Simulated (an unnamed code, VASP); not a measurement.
# NiH2SO in two plane-wave programs

Aim: how closely do two programs agree when they are given the same cell, functional and k mesh? The structure shown is the start of the unnamed-code relaxation below; VASP solves that cell, so the two are compared at the walk's first step.

Method: plane waves, with VASP 6.6.1 beside it; PBE, in the unnamed code.

### 1. The starting structure

The cell holds 5 atoms: 1 Ni, 1 S, 1 O and 2 H. Cell: a = 3.501 Å, b = 3.501 Å, c = 32.675 Å, α = 90.0°, β = 90.0°, γ = 60.0°. As first built, before any earlier steps moved the atoms or strained the cell (in the runner's words): the O of the upper face replaced by S in a single layer of NiH2O2. Vacuum lies along c. The height across the vacuum is the one that the program set for its solve, not the one typed.

### 2. The unnamed code: relaxation, PBE

The unnamed code runs on its default PAW (the set named soft_2) files.

The two programs are compared at the cell with which this relaxation starts, whose forces are those of its first step.

input.yaml

```yaml
crystal:
  lattice:
    - [3.50064338, 0.0, 0.0]
    - [1.74955459, 3.03208885, 0.0]
    - [0.0, 0.0, 19.99636935]
  atoms:
    - { symbol: Ni, position: [0.3358932, 0.3325662, 0.5], spin: 1.0 }
    - { symbol: S, position: [0.0, 0.0, 0.55703919] }
    - { symbol: O, position: [0.6684594, 0.6684594, 0.44296081] }
    - { symbol: H, position: [0.98215451, 0.01435151, 0.61095709] }
    - { symbol: H, position: [0.65410789, 0.68630489, 0.38904291] }
  periodic: [true, true, false]
magnetization:
  spin_polarized: true
kpoints:
  mp_grid: { grid: [9, 9, 1] }
scf:
  occupations: { method: fermi_dirac, width: 0.05 }
hamiltonian:
  xc: pbe
  pseudopotentials: { kind: paw }
output:
  forces: true
  stress: true
relax:
  f_tol: 0.02
  max_steps: 50
  cell: {}
```

Command:

```sh
$ dft run input.yaml --threads 4 --pin off --max-ram 8192MiB --backend cpu --events-out ev --progress --plain --runs-dir out
```

Numbers of over 12 decimals in the logs are rounded to 6 here.

Output:

```text
Warning: crystal.periodic: the lattice vector that does not repeat stood 0.000° off the slab's normal, 19.996 Å along it as the deck builds it. The run solves the slab on a vector along the normal, 32.675 Å long, with every atom where it was (on the deck's vector they left 15.56 Å outside them, and the widest stretch free of ions among them is 1.14 Å). A fractional position that the run reports is one of the run's ce [...]
crystal.periodic: the lattice vector that does not repeat stood 0.000° off the slab's normal, 19.996 Å along it as the deck builds it. The run solves the slab on a vector along the normal, 32.675 Å long, with every atom where it was (on the deck's vector they left 15.56 Å outside them, and the widest stretch free of ions among them is 1.14 Å). A fractional position that the run reports is one of the run's cell, which [...]
Engine: dft, x86_64-unknown-linux-gnu
Pseudopotentials: kind: paw
Pseudopotential: Ni, paw, valence charge 18, recommended cutoff 420 eV (normal), Ni.paw
Pseudopotential: S, paw, valence charge 6, recommended cutoff 420 eV (normal), S.paw
Pseudopotential: O, paw, valence charge 6, recommended cutoff 420 eV (normal), O.paw
Pseudopotential: H, paw, valence charge 1, recommended cutoff 420 eV (normal), H.paw
Functional definition: PBE
  parameter kappa = 0.804
  parameter beta = 0.066725
  exchange = pbe_x(kappa = kappa, mu = beta*pi^2/3)
  correlation = pbe_c(beta = beta)
Crystal: 5 atoms, lattice volume = 346.821 Å³
Basis set: ecut = 420 eV, 6747 PW (Γ), exchange–correlation on 48×48×450 points (8 copies of the dense FFT grid, shifted against one another)
Bands: 22, of which v1, the nominal top of the filled ones, is band 16 counted from 1 (15 counted from 0)
Symmetry: 1 space group operations
Space group: P1 (ITA 1), of the structure as read, at distance tolerance 7.0e-5 Å
Magnetic group: BNS 1.1 (UNI 1), of the structure as read, at distance tolerance 7.0e-5 Å
k-points: 41 of 81 (time reversal used)
Non-local potential: Ni, projectors of the file, l = 0: 3, l = 1: 2, l = 2: 3, l = 3: 1
Non-local potential: S, projectors of the file, l = 0: 2, l = 1: 2, l = 2: 2
Non-local potential: O, projectors of the file, l = 0: 2, l = 1: 2, l = 2: 1
Non-local potential: H, projectors of the file, l = 0: 2, l = 1: 1
PAW form: soft (Blöchl's): semilocal exchange-correlation on the pseudo side does not see the compensation charge
PAW one-centre angular grid: Ni, 590 points (default); XC on 64 Gauss nodes
PAW one-centre angular grid: S, 110 points (default); XC on 64 Gauss nodes
PAW one-centre angular grid: O, 110 points (default); XC on 64 Gauss nodes
[...]
Crystal: 5 atoms, lattice volume = 340.552 Å³
Basis set: ecut = 420 eV, 6647 PW (Γ), exchange–correlation on 48×48×450 points (8 copies of the dense FFT grid, shifted against one another)
iter 1 solved again at ethr=3.73e-7 eV; its pass at ethr=3.10e-3 eV (dr2=1.19e-4 eV) is discarded
SCF iter   1: F=—  HF=-7340.406900 eV  |F-HF|=—  |Δ(HF+E_count)|=         —  Δρ=3.36e-4 (↑2.20e-4 ↓3.36e-4)  dr2=1.24e-4  dr2_m=1.45e-4  M=1.982 μB ∫|m|=2.042 μB  β_m=0.65  ethr=3.73e-7  ⟨swp⟩=3.4  Hψ=9953  notcnv=0
preconditioner: auto → Resta (q_TF=auto, 1.840 Å⁻¹)  ε∞=2.0  [insulator: Δε(μ)=0.218 eV  Ē_g=9.719 eV  σ=0.050 eV  W_gap=0.72  n_scr=18 (ndim 8)  ℏωp=9.9 eV  f_vac=0.810  D(μ)=0.33/eV (n_scr^D=4)  ε∞_Penn≈2.0  vacuum switching on, ρ_ref=6.9e-3 e/Å³]
spin=Collinear: Resta preconditioning applied to the charge; magnetization (m = ρ↑ − ρ↓) channel mixes plain (no charge-response kernel on spin).
SCF iter   2: F=—  HF=-7340.407106 eV  |F-HF|=—  |Δ(HF+E_count)|=   2.06e-4  Δρ=1.44e-4 (↑9.11e-5 ↓1.44e-4)  dr2=5.42e-5  dr2_m=1.96e-5  M=1.982 μB ∫|m|=2.042 μB  β_m=0.55  ethr=3.73e-7  ⟨swp⟩=2.0  Hψ=2884  notcnv=0
SCF iter   3: F=—  HF=-7340.407148 eV  |F-HF|=—  |Δ(HF+E_count)|=   4.23e-5  Δρ=8.70e-5 (↑7.62e-5 ↓8.70e-5)  dr2=4.51e-5  dr2_m=4.20e-6  M=1.982 μB ∫|m|=2.042 μB  β_m=0.47  ethr=1.69e-7  ⟨swp⟩=2.6  Hψ=3355  notcnv=0
SCF iter   4: F=—  HF=-7340.407143 eV  |F-HF|=—  |Δ(HF+E_count)|=   5.56e-6  Δρ=2.00e-5 (↑7.09e-6 ↓2.00e-5)  dr2=1.37e-6  dr2_m=3.30e-7  M=1.982 μB ∫|m|=2.042 μB  β_m=0.50  ethr=1.41e-7  ⟨swp⟩=3.1  Hψ=3451  notcnv=0
SCF iter   5: F=—  HF=-7340.407142 eV  |F-HF|=—  |Δ(HF+E_count)|=   4.45e-7  Δρ=9.62e-6 (↑4.04e-6 ↓9.62e-6)  dr2=1.64e-7  dr2_m=1.27e-7  M=1.982 μB ∫|m|=2.042 μB  β_m=0.73  ethr=4.29e-9  ⟨swp⟩=2.4  Hψ=2861  notcnv=0
SCF iter   6: F=—  HF=-7340.407143 eV  |F-HF|=—  |Δ(HF+E_count)|=   4.60e-7  Δρ=4.39e-6 (↑2.02e-6 ↓4.39e-6)  dr2=1.07e-7  dr2_m=2.66e-8  M=1.982 μB ∫|m|=2.042 μB  β_m=0.81  ethr=5.14e-10  ⟨swp⟩=3.3  Hψ=3649  notcnv=0
iter 7 did not close the SCF: its close was put off for a magnetic moment that had not settled (scf_convergence_deferred on its scf_iter line)
SCF iter   7: F=-7340.407143 eV  HF=-7340.407143 eV  |F-HF|=1.06e-7  |Δ(HF+E_count)|=   8.16e-8  Δρ=6.06e-6 (↑9.17e-7 ↓6.06e-6)  dr2=1.13e-7  dr2_m=2.52e-8  M=1.982 μB ∫|m|=2.042 μB  β_m=0.75  ethr=3.35e-10  ⟨swp⟩=3.0  Hψ=6709  notcnv=0
SCF iter   8: F=-7340.407143 eV  HF=-7340.407143 eV  |F-HF|=1.68e-9  |Δ(HF+E_count)|=   1.64e-8  Δρ=6.25e-7 (↑4.87e-7 ↓6.25e-7)  dr2=2.64e-9  dr2_m=2.30e-10  M=1.982 μB ∫|m|=2.042 μB  ethr=3.35e-10  ⟨swp⟩=2.6  Hψ=6088  notcnv=0
SCF 6 converged in 8 iterations: F = -7340.407143 eV  dr2 = 2.64e-9
relax step   6: F+E_penalty+E_count = -7340.40714278 eV  Δ(F+E_penalty+E_count) = -2.076e-4 eV  max|allowed force component| = 4.200e-3 eV/Å  Δτ_max = 0.0057 Å  P = -0.003 N/m  Ω = 340.552 Å³  energy of the carried Pulay correction = +2.420e-3 eV  fix = [c, alpha, beta]  reactions: c +0.000 N/m; alpha +0.000, beta -0.000 N/m/rad  (8 SCF iters, dr2 threshold 1.54e-7 eV, accepted)
Initial wavefunctions: pseudopotential atomic-orbital guess (no wavefunctions were taken with the density)
[...]
SCF iter   1: F=—  HF=-7340.405060 eV  |F-HF|=—  |Δ(HF+E_count)|=         —  Δρ=2.56e-5 (↑2.45e-5 ↓2.56e-5)  dr2=3.34e-6  dr2_m=4.09e-8  M=1.982 μB ∫|m|=2.042 μB  β_m=0.65  ethr=6.32e-7  ⟨swp⟩=4.7  Hψ=17984  notcnv=0
preconditioner: auto → Resta (q_TF=auto, 1.840 Å⁻¹)  ε∞=2.0  [insulator: Δε(μ)=0.218 eV  Ē_g=9.726 eV  σ=0.050 eV  W_gap=0.72  n_scr=18 (ndim 8)  ℏωp=9.9 eV  f_vac=0.810  D(μ)=0.33/eV (n_scr^D=4)  ε∞_Penn≈2.0  vacuum switching on, ρ_ref=6.9e-3 e/Å³]
spin=Collinear: Resta preconditioning applied to the charge; magnetization (m = ρ↑ − ρ↓) channel mixes plain (no charge-response kernel on spin).
SCF iter   2: F=—  HF=-7340.405052 eV  |F-HF|=—  |Δ(HF+E_count)|=   7.81e-6  Δρ=1.94e-5 (↑1.65e-5 ↓1.94e-5)  dr2=4.82e-6  dr2_m=1.88e-8  M=1.982 μB ∫|m|=2.042 μB  β_m=0.30  ethr=1.04e-8  ⟨swp⟩=3.2  Hψ=3840  notcnv=0
SCF iter   3: F=—  HF=-7340.405053 eV  |F-HF|=—  |Δ(HF+E_count)|=   1.54e-6  Δρ=9.81e-6 (↑9.81e-6 ↓9.80e-6)  dr2=3.34e-7  dr2_m=5.04e-9  M=1.982 μB ∫|m|=2.042 μB  β_m=0.62  ethr=1.04e-8  ⟨swp⟩=2.0  Hψ=2681  notcnv=0
SCF iter   4: F=—  HF=-7340.405056 eV  |F-HF|=—  |Δ(HF+E_count)|=   2.23e-6  Δρ=4.57e-6 (↑2.36e-6 ↓4.57e-6)  dr2=1.57e-7  dr2_m=6.76e-9  M=1.982 μB ∫|m|=2.042 μB  β_m=0.52  ethr=1.04e-9  ⟨swp⟩=2.7  Hψ=3042  notcnv=0
SCF iter   5: F=—  HF=-7340.405056 eV  |F-HF|=—  |Δ(HF+E_count)|=   3.14e-9  Δρ=1.41e-6 (↑1.41e-6 ↓1.36e-6)  dr2=8.44e-9  dr2_m=3.67e-9  M=1.982 μB ∫|m|=2.042 μB  β_m=0.62  ethr=4.91e-10  ⟨swp⟩=2.9  Hψ=3069  notcnv=0
SCF iter   6: F=—  HF=-7340.405056 eV  |F-HF|=—  |Δ(HF+E_count)|=   2.09e-8  Δρ=1.81e-6 (↑3.80e-7 ↓1.81e-6)  dr2=1.08e-8  dr2_m=2.59e-9  M=1.982 μB ∫|m|=2.042 μB  β_m=0.62  ethr=2.64e-11  ⟨swp⟩=2.9  Hψ=3299  notcnv=0
SCF iter   7: F=—  HF=-7340.405056 eV  |F-HF|=—  |Δ(HF+E_count)|=   1.83e-8  Δρ=6.81e-7 (↑6.81e-7 ↓2.85e-7)  dr2=1.72e-9  dr2_m=4.44e-10  M=1.982 μB ∫|m|=2.042 μB  β_m=0.60  ethr=2.64e-11  ⟨swp⟩=2.2  Hψ=3193  notcnv=0
SCF iter   8: F=—  HF=-7340.405056 eV  |F-HF|=—  |Δ(HF+E_count)|=  2.54e-10  Δρ=3.19e-7 (↑1.52e-7 ↓3.19e-7)  dr2=1.40e-10  dr2_m=1.47e-10  M=1.982 μB ∫|m|=2.042 μB  β_m=0.72  ethr=5.37e-12  ⟨swp⟩=2.7  Hψ=3051  notcnv=0
SCF iter   9: F=—  HF=-7340.405056 eV  |F-HF|=—  |Δ(HF+E_count)|=  1.75e-10  Δρ=3.63e-8 (↑2.06e-8 ↓3.63e-8)  dr2=5.34e-12  dr2_m=1.95e-12  M=1.982 μB ∫|m|=2.042 μB  β_m=0.86  ethr=1.00e-12  ⟨swp⟩=2.7  Hψ=2943  notcnv=0
SCF iter  10: F=-7340.405056 eV  HF=-7340.405056 eV  |F-HF|=1.46e-11  |Δ(HF+E_count)|=  6.09e-11  Δρ=1.02e-8 (↑1.02e-8 ↓9.83e-9)  dr2=1.20e-12  dr2_m=1.16e-14  M=1.982 μB ∫|m|=2.042 μB  ethr=1.00e-12  ⟨swp⟩=6.0  Hψ=9082  notcnv=0
SCF 7 converged in 10 iterations: F = -7340.405056 eV  dr2 = 1.20e-12
relax step   7: F+E_penalty+E_count = -7340.40505573 eV  Δ(F+E_penalty+E_count) = +2.087e-3 eV  max|allowed force component| = 4.353e-3 eV/Å  Δτ_max = 0.0000 Å  P = -0.046 N/m  Ω = 340.552 Å³  fix = [c, alpha, beta]  reactions: c -0.000 N/m; alpha -0.000, beta -0.000 N/m/rad  stress off target by 4.97e-2 N/m on what of the cell is left free  SCF on the basis re-selected at this cell (its energy is not comparable with the rows above)  (10 SCF iters)
basis re-selected at this cell: Δ(F+E_penalty+E_count) = +2.087e-3 eV, ΔP = -0.043 N/m vs the last step (what re-selecting the basis moved, of the pressure what is left beyond the Pulay correction that the steps carried, after the strain that the cell walked since its last selection, with what the two solves' SCF thresholds leave and, on support functions, any second-order correction that the steps lacked; it is no m [...]
SCF converged after 10 iterations
Magnetization: 1.9817 μB (16.9909 up, 15.0091 down)
Absolute magnetization: 2.0421 μB (∫|ρ↑−ρ↓|, with the PAW one-centre terms)
Spin contamination: 0.0051 ħ² per cell (⟨S²⟩ above its minimum at these occupations)
Per-site moments (μB) at R_I (Å): [(1.405929, 0.923562), (0.071448, 0.559888), (0.062129, 0.400626), (0.00449845, 0.559888), (0.00119401, 0.400626)]
Free energy (F): -7340.405056 eV
Harris-Foulkes:  -7340.405056 eV  (|F-HF|=1.46e-11)
Internal energy: -7340.401407 eV  (E = F + TS)
E sigma→0 (E₀):  -7340.403231 eV
Entropy (-TS):   -0.003649 eV (-0.730 meV/atom)
Fermi energy:    -2.727570 eV
--- Per-component energies (eV) ---
  E_band       = -825.587979
  E_kinetic    = 586.843432
  E_local      = -68275.642532  (includes V_loc(G=0)·N_el)
  E_nonlocal   = 720.669984
  E_hartree    = 33512.058994
  E_xc         = -270.791615
  E_vxc        = -310.203817  (∫ρ·V_xc dr)
  E_paw        = -2392.016310  (= ΣΔE_a)
  E_vpaw       = -571.373392  (= ΣTr[D̂ρ^β])
  E_aug_tail   = 0.000405  (compensation charges beyond the density's cutoff)
  E_ewald      = 28778.476235
  E_smearing   = -0.003649  (= −TS)
  E_closure    = 0.000000  (closes the sum)
  Σ components = -7340.405056   (vs F -7340.405056, Δ=0.00e0)
--- Forces (eV/Å), atoms counted from 1 ---
  atom   1  Ni     0.00066370     0.00058565    -0.00435318
  atom   2  S     -0.00017163     0.00001146    -0.00137521
  atom   3  O     -0.00023852    -0.00057465    -0.00006837
  atom   4  H     -0.00032430     0.00034591     0.00246464
  atom   5  H      0.00007072    -0.00036830     0.00333063
  max |Σ_I F_I| component: 1.49e-6 eV/Å
--- 2D stress c σ (N/m, compression-positive) ---
       -0.049648       0.000235       0.000000
        0.000235      -0.043236       0.000000
        0.000000       0.000000      -0.000000
  P = ½ c Tr σ = -0.0464 N/m
--- Relaxed structure (6 steps of the walk, 6 accepted, 1 SCFs on fresh bases) ---
  F+E_penalty+E_count = -7340.40505573 eV   max|allowed force component| = 4.353e-3 eV/Å   (the final SCF, on the basis selected at the relaxed cell)
  cell:  # Å, volume = 340.5524 Å³
    - [3.469861, 0.000372313, 0]
    - [1.734492, 3.003889, 0]
    - [0, 0, 32.674956]
  atoms:
    - { symbol: Ni, position: [0.328125, 0.340196, 0.302450] }
    - { symbol: S, position: [-0.00522263, 0.00693101, 0.336100] }
    - { symbol: O, position: [0.661350, 0.673854, 0.271740] }
    - { symbol: H, position: [0.995136, 0.00660619, 0.377640] }
    - { symbol: H, position: [0.661227, 0.674095, 0.242017] }
```

Run time: 56 s. Hardware: 4 threads of Intel Xeon 6975P-C (Granite Rapids), shared host; peak memory 1.2 GiB.

Reading the cycles: dr2 is the Hartree energy of the density residual (eV), the measure of convergence; HF is the Harris–Foulkes estimate of the energy, which meets the free energy F at convergence.

[end of part 1 of 2]

[Lines on the potential files, build, host, timing and source positions are cut from VASP's logs without a mark.]

[Logs are printed without paths, hosts, clocks, repeated set-up lines and the standing remarks that a program may print on its own settings, such as how far it seeks lower states.]

[Hosts, paths, dates, database ids (printed as entryN), source tags and the programs' standing remarks are cut or masked in the printed files.]

[VASP runs that did not converge can be left out without a line of their own.]
